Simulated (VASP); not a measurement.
# VW7O24 (a cell with a defect) in VASP: further runs

Runs on VW7O24 (a cell with a defect). Level: PBE. Tasks: electric field gradients.

Everything below comes from runs of VASP 6.6.1. Logs are shortened: lines on timing, memory, paths and dates and some standing lists are left out, and cuts for length are marked.

### Step 1. The structure

The cell holds a defect, 32 atoms: a = 7.612 Å, b = 7.612 Å, c = 7.612 Å, α = 90.00°, β = 90.00°, γ = 90.00°.

### Step 2. Electric field gradients, PBE

File INCAR:

```
PREC     = Accurate       # precision mode
ENCUT    = 520            # plane-wave cutoff, eV
EDIFF    = 1E-8           # SCF threshold, eV
ISMEAR   = -1             # smearing method
SIGMA    = 0.01           # smearing width, eV
LREAL    = Auto         
LASPH    = T              # aspherical terms in the spheres
NELM     = 100            # most SCF steps
ALGO     = Fast           # electronic algorithm
ISIF     = 2              # what is computed and relaxed
LWAVE    = F              # write WAVECAR
LCHARG   = F              # write CHGCAR
GGA      = PE             # functional
LEFG     = T            
NELECT   = 256.0        
NBANDS   = 150            # bands
```

File KPOINTS:

```
regular mesh
0
Gamma
  3 3 3
```

File POSCAR:

```
VW7O24
1.0
    7.6124095000      0.0000000000      0.0000000000
    0.0000000000      7.6124095000      0.0000000000
    0.0000000000      0.0000000000      7.6124095000
V W O
1 7 24
Direct
    0.0000000000      0.0000000000      0.0000000000
    0.0000000000      0.0000000000      0.5000000000
    0.0000000000      0.5000000000      0.0000000000
    0.0000000000      0.5000000000      0.5000000000
    0.5000000000      0.0000000000      0.0000000000
    0.5000000000      0.0000000000      0.5000000000
    0.5000000000      0.5000000000      0.0000000000
    0.5000000000      0.5000000000      0.5000000000
    0.0000000000      0.0000000000      0.2500000000
    0.0000000000      0.0000000000      0.7500000000
    0.0000000000      0.5000000000      0.2500000000
    0.0000000000      0.5000000000      0.7500000000
    0.5000000000      0.0000000000      0.2500000000
    0.5000000000      0.0000000000      0.7500000000
    0.5000000000      0.5000000000      0.2500000000
    0.5000000000      0.5000000000      0.7500000000
    0.0000000000      0.2500000000      0.0000000000
    0.0000000000      0.2500000000      0.5000000000
    0.0000000000      0.7500000000      0.0000000000
    0.0000000000      0.7500000000      0.5000000000
    0.5000000000      0.2500000000      0.0000000000
    0.5000000000      0.2500000000      0.5000000000
    0.5000000000      0.7500000000      0.0000000000
    0.5000000000      0.7500000000      0.5000000000
    0.2500000000      0.0000000000      0.0000000000
    0.2500000000      0.0000000000      0.5000000000
    0.2500000000      0.5000000000      0.0000000000
    0.2500000000      0.5000000000      0.5000000000
    0.7500000000      0.0000000000      0.0000000000
    0.7500000000      0.0000000000      0.5000000000
    0.7500000000      0.5000000000      0.0000000000
    0.7500000000      0.5000000000      0.5000000000
```

Potentials or basis: VASP PAW PBE potentials, release 64 (V_sv, W_sv, O).

Launch:

```
cat potpaw_PBE.64/V_sv/POTCAR potpaw_PBE.64/W_sv/POTCAR potpaw_PBE.64/O/POTCAR > POTCAR
mpirun -np 1 vasp_std > vasp.out
```

OUTCAR:

```text
PREC = Accurate
   ENCUT = 520
   EDIFF = 1E-8
   ISMEAR = -1
   LREAL = Auto
   LASPH = T
   NELM = 100
   ISIF = 2
   GGA = PE
   NELECT = 256.0

 ion  position               nearest neighbor table
   1  0.000  0.000  0.000-   9 1.90  10 1.90  17 1.90  19 1.90  25 1.90  29 1.90
   2  0.000  0.000  0.500-   9 1.90  10 1.90  18 1.90  20 1.90  26 1.90  30 1.90
   3  0.000  0.500  0.000-  11 1.90  12 1.90  17 1.90  19 1.90  27 1.90  31 1.90
   4  0.000  0.500  0.500-  11 1.90  12 1.90  18 1.90  20 1.90  28 1.90  32 1.90
   5  0.500  0.000  0.000-  13 1.90  14 1.90  21 1.90  23 1.90  25 1.90  29 1.90
   6  0.500  0.000  0.500-  13 1.90  14 1.90  22 1.90  24 1.90  26 1.90  30 1.90
   7  0.500  0.500  0.000-  15 1.90  16 1.90  21 1.90  23 1.90  27 1.90  31 1.90
   8  0.500  0.500  0.500-  15 1.90  16 1.90  22 1.90  24 1.90  28 1.90  32 1.90
   9  0.000  0.000  0.250-   1 1.90   2 1.90
  10  0.000  0.000  0.750-   1 1.90   2 1.90
  11  0.000  0.500  0.250-   3 1.90   4 1.90
  12  0.000  0.500  0.750-   3 1.90   4 1.90
  13  0.500  0.000  0.250-   5 1.90   6 1.90
  14  0.500  0.000  0.750-   5 1.90   6 1.90
[... 16 lines left out ...]
  31  0.750  0.500  0.000-   3 1.90   7 1.90
  32  0.750  0.500  0.500-   4 1.90   8 1.90

  LATTYP: Found a simple cubic cell.
 ALAT       =     7.6124095000

  Lattice vectors:

 A1 = (   7.6124095000,   0.0000000000,   0.0000000000)
 A2 = (   0.0000000000,   7.6124095000,   0.0000000000)
 A3 = (   0.0000000000,   0.0000000000,   7.6124095000)

Analysis of symmetry for initial positions (statically):
=====================================================================
 Subroutine PRICEL returns:
 Original cell was already a primitive cell.

 Routine SETGRP: Setting up the symmetry group for a
 simple cubic supercell.

 Subroutine GETGRP returns: Found 48 space group operations
 (whereof 48 operations were pure point group operations)
 out of a pool of 48 trial point group operations.

The static configuration has the point symmetry O_h .

Analysis of symmetry for dynamics (positions and initial velocities):
=====================================================================
 Subroutine PRICEL returns:
 Original cell was already a primitive cell.

 Routine SETGRP: Setting up the symmetry group for a
 simple cubic supercell.

 Subroutine GETGRP returns: Found 48 space group operations
 (whereof 48 operations were pure point group operations)
 out of a pool of 48 trial point group operations.

The dynamic configuration has the point symmetry O_h .

 Subroutine INISYM returns: Found 48 space group operations
 (whereof 48 operations are pure point group operations),
 and found     1 'primitive' translations

----------------------------------------------------------------------------------------

                                     Primitive cell

  volume of cell :     441.1298

  direct lattice vectors                    reciprocal lattice vectors
     7.612409500  0.000000000  0.000000000     0.131364452  0.000000000  0.000000000
     0.000000000  7.612409500  0.000000000     0.000000000  0.131364452  0.000000000
     0.000000000  0.000000000  7.612409500     0.000000000  0.000000000  0.131364452

  length of vectors
     7.612409500  7.612409500  7.612409500     0.131364452  0.131364452  0.131364452

  position of ions in fractional coordinates (direct lattice)
     0.000000000  0.000000000  0.000000000
     0.000000000  0.000000000  0.500000000
     0.000000000  0.500000000  0.000000000
     0.000000000  0.500000000  0.500000000
     0.500000000  0.000000000  0.000000000
     0.500000000  0.000000000  0.500000000
[... 24 lines left out ...]
     0.750000000  0.500000000  0.000000000
     0.750000000  0.500000000  0.500000000

  ion indices of the primitive-cell ions
   primitive index   ion index
[... 86 lines left out ...]
   NSW    =      0    number of steps for IOM
   IBRION =     -1    ionic relax: 0-MD 1-quasi-New 2-CG
   NFREE  =      0    steps in history (QN), initial steepest desc. (CG)
   ISIF   =      2    stress and relaxation
   ISYM   =      2    0-nonsym 1-usesym 2-fastsym
   POTIM  = 0.5000    time-step for ionic-motion
   TEBEG  =    0.0;   TEEND  =   0.0 temperature during run
   PSTRESS=    0.0 pullay stress
   NELECT =     256.0000    total number of electrons
   NUPDOWN=      -1.0000    fix difference up-down
   EMIN   =  10.00;   EMAX   =-10.00  energy-range for DOS
   EFERMI =   0.00;   METHOD = LEGACY
   ISMEAR =    -1;   SIGMA  =   0.01  broadening in eV -4-tet -1-fermi 0-gaus
   EFERMI_NEDOS =   21; number of points for ismear=-14 and -15
   IALGO  =     68    algorithm
   IMIX   =      4    mixing-type and parameters
     AMIX     =   0.40;   BMIX     =  1.00
     AMIX_MAG =   1.60;   BMIX_MAG =  1.00
  volume/ion in A,a.u.               =      13.79        93.03
  Fermi-wavevector in a.u.,A,eV,Ry     =   1.365524  2.580466 25.370183  1.864656
  Thomas-Fermi vector in A             =   2.491745
   LORBIT       =      0    0 simple, 1 ext, 2 COOP (PROOUT), +10 PAW based schemes
   GGA     = PE    functional components
   LHFCALC =     F    Hartree Fock is set to
   AEXX    =    0.0000 exact exchange contribution
   IVDW    =     0    specifies the selected vdW correction
   LEPSILON=     F    determine dielectric tensor
   LRPA    =     F    only Hartree local field effects (RPA)
 non-spin polarized calculation
 RMM-DIIS sequential band-by-band and
  energy-cutoff  :      520.00
  volume of cell :      441.13
 maximum number of plane-waves:     11884
 NGX is ok and might be reduce to    60
   NGX = 29   NGY = 29   NGZ = 29

 number of electron     256.0000134 magnetization

 Free energy of the ion-electron system (eV)
  ---------------------------------------------------
  ext. energy  EPLUGINS =         0.00000000
  ---------------------------------------------------
  free energy    TOTEN  =      -282.89674526 eV

  energy without entropy =     -282.89674370  energy(sigma->0) =     -282.89674448

 E-fermi :   1.9233     XC(G=0):  -9.6911

 val. band max:        1.8075638205   @ k =   0.0000   0.0000   0.0000
 cond. band min:       2.0372418062   @ k =   0.0000   0.0000   0.0000
 fundamental gap:      0.2296779857
 Fermi energy:         1.9233440275

 k-point     1 :       0.0000    0.0000    0.0000
  band No.  band energies     occupation
      1     -73.6125      2.00000
      2     -73.4542      2.00000
      3     -73.4542      2.00000
      4     -73.4542      2.00000
      5     -73.1861      2.00000
      6     -73.1861      2.00000
[... 561 lines left out ...]
    139       5.0186      0.00000
    140       5.0186      0.00000
 [bands above 140 left out]

------------------------ aborting loop because EDIFF is reached ----------------------------------------

  FORCE on cell =-STRESS in cart. coord.  units (eV):
  Direction    XX          YY          ZZ          XY          YZ          ZX
  --------------------------------------------------------------------------------------
  -------------------------------------------------------------------------------------
  Total       17.4107311     17.4107311     17.4107311     -0.0000000     -0.0000000      0.0000000
  in kB       63.2355302     63.2355302     63.2355302     -0.0000000     -0.0000000      0.0000000
  external PRESSURE =      63.2355302 kB  Pullay stress =       0.0000000 kB

 VOLUME and BASIS-vectors are now :
 -----------------------------------------------------------------------------
  energy-cutoff  :      520.00
  volume of cell :      441.13
      direct lattice vectors                 reciprocal lattice vectors
     7.612409500  0.000000000  0.000000000     0.131364452  0.000000000  0.000000000
     0.000000000  7.612409500  0.000000000     0.000000000  0.131364452  0.000000000
     0.000000000  0.000000000  7.612409500     0.000000000  0.000000000  0.131364452

 POSITION                                       TOTAL-FORCE (eV/Angst)
 -----------------------------------------------------------------------------------
      0.00000      0.00000      0.00000        -0.000000     -0.000000     -0.000000
      0.00000      0.00000      3.80620        -0.000000     -0.000000     -0.000000
      0.00000      3.80620      0.00000        -0.000000     -0.000000     -0.000000
      0.00000      3.80620      3.80620        -0.000000     -0.000000     -0.000000
      3.80620      0.00000      0.00000        -0.000000     -0.000000     -0.000000
      3.80620      0.00000      3.80620        -0.000000     -0.000000     -0.000000
[... 24 lines left out ...]
      5.70931      3.80620      0.00000        -0.520930     -0.000000     -0.000000
      5.70931      3.80620      3.80620        -0.226648     -0.000000     -0.000000
 -----------------------------------------------------------------------------------
    total drift:                                0.000000     -0.000000     -0.000000

  FREE ENERGIE OF THE ION-ELECTRON SYSTEM (eV)
  ---------------------------------------------------
  free  energy   TOTEN  =      -282.8967452636 eV

  energy  without entropy=     -282.8967436993  energy(sigma->0) =     -282.89674448

 Electric field gradients (V/A^2)
---------------------------------------------------------------------
 ion       V_xx      V_yy      V_zz      V_xy      V_xz      V_yz
---------------------------------------------------------------------
   1      -0.000    -0.000    -0.000    -0.000     0.000     0.000
   2      11.538    11.538   -23.076     0.000    -0.000    -0.000
   3      11.538   -23.076    11.538    -0.000     0.000    -0.000
   4      26.904   -13.452   -13.452    -0.000    -0.000     0.000
   5     -23.076    11.538    11.538    -0.000    -0.000     0.000
   6     -13.452    26.904   -13.452    -0.000     0.000    -0.000
[... 24 lines left out ...]
  31      30.132   -23.865    -6.266     0.000    -0.000    -0.000
  32      29.978   -14.989   -14.989     0.000     0.000     0.000
---------------------------------------------------------------------

 Electric field gradients after diagonalization (V/A^2)
 (convention: |V_zz| > |V_xx| > |V_yy|)
----------------------------------------------------------------------
 ion       V_xx      V_yy      V_zz     asymmetry (V_yy - V_xx)/ V_zz
----------------------------------------------------------------------
   1      -0.000    -0.000    -0.000      -0.649
   2      11.538    11.538   -23.076       0.000
   3      11.538    11.538   -23.076       0.000
   4     -13.452   -13.452    26.904       0.000
   5      11.538    11.538   -23.076       0.000
   6     -13.452   -13.452    26.904       0.000
[... 24 lines left out ...]
  31     -23.865    -6.266    30.132       0.584
  32     -14.989   -14.989    29.978       0.000
----------------------------------------------------------------------

           NMR quadrupolar parameters

 Cq : quadrupolar parameter    Cq=e*Q*V_zz/h
 eta: asymmetry parameters     (V_yy - V_xx)/ V_zz
 Q  : nuclear electric quadrupole moment in mb (millibarn)
----------------------------------------------------------------------
 ion       Cq(MHz)       eta       Q (mb)
----------------------------------------------------------------------
   1      -0.000      -0.649       1.000
   2      -0.056       0.000       1.000
   3      -0.056       0.000       1.000
   4       0.065       0.000       1.000
   5      -0.056       0.000       1.000
   6       0.065       0.000       1.000
[... 24 lines left out ...]
  31       0.073       0.584       1.000
  32       0.072       0.000       1.000
----------------------------------------------------------------------
```

It took 9.5 min on 1 thread of Intel Xeon 6975P-C (Granite Rapids), shared host; peak memory 0.59 GiB.

Results:

| Quantity | Value |
| --- | --- |
| Free energy | -282.8967 eV |
| Largest force | 0.521 eV/Å |
| Band gap on the k mesh | 0.23 eV, direct |

Forces in eV/Å, atoms in the order of the input:
```
V    0.000  0.000  0.000
W    0.000  0.000  0.000
W    0.000  0.000  0.000
W    0.000  0.000  0.000
W    0.000  0.000  0.000
W    0.000  0.000  0.000
W    0.000  0.000  0.000
W    0.000  0.000  0.000
O    0.000  0.000 -0.421
O    0.000  0.000  0.421
O    0.000  0.000  0.521
O    0.000  0.000 -0.521
O    0.000  0.000  0.521
O    0.000  0.000 -0.521
O    0.000  0.000  0.227
O    0.000  0.000 -0.227
O    0.000 -0.421  0.000
O    0.000  0.521  0.000
O    0.000  0.421  0.000
O    0.000 -0.521  0.000
O    0.000  0.521  0.000
O    0.000  0.227  0.000
O    0.000 -0.521  0.000
O    0.000 -0.227  0.000
O   -0.421  0.000  0.000
O    0.521  0.000  0.000
O    0.521  0.000  0.000
O    0.227  0.000  0.000
O    0.421  0.000  0.000
O   -0.521  0.000  0.000
O   -0.521  0.000  0.000
O   -0.227  0.000  0.000
```

Electric field gradients, principal values (V/Å²):
```csv
atom,Vxx,Vyy,Vzz
1 V,0.000,0.000,0.000
2 W,11.538,11.538,-23.076
3 W,11.538,11.538,-23.076
4 W,-13.452,-13.452,26.904
5 W,11.538,11.538,-23.076
6 W,-13.452,-13.452,26.904
7 W,-13.452,-13.452,26.904
8 W,0.000,0.000,0.000
9 O,-15.762,-15.762,31.524
10 O,-15.762,-15.762,31.524
11 O,-6.266,-23.865,30.132
12 O,-6.266,-23.865,30.132
13 O,-6.266,-23.865,30.132
14 O,-6.266,-23.865,30.132
15 O,-14.989,-14.989,29.978
16 O,-14.989,-14.989,29.978
17 O,-15.762,-15.762,31.524
18 O,-6.266,-23.865,30.132
19 O,-15.762,-15.762,31.524
20 O,-6.266,-23.865,30.132
21 O,-6.266,-23.865,30.132
22 O,-14.989,-14.989,29.978
23 O,-6.266,-23.865,30.132
24 O,-14.989,-14.989,29.978
25 O,-15.762,-15.762,31.524
26 O,-6.266,-23.865,30.132
27 O,-6.266,-23.865,30.132
28 O,-14.989,-14.989,29.978
29 O,-15.762,-15.762,31.524
30 O,-6.266,-23.865,30.132
31 O,-6.266,-23.865,30.132
32 O,-14.989,-14.989,29.978
```

Caveat: the cell carries a net charge on a neutralising background, which shifts energy and pressure; the cell is charged against a uniform background, so pressure and absolute levels hang on convention; spin-orbit coupling is left out, which moves the levels of the heavy elements.

[end of part 1 of 2]
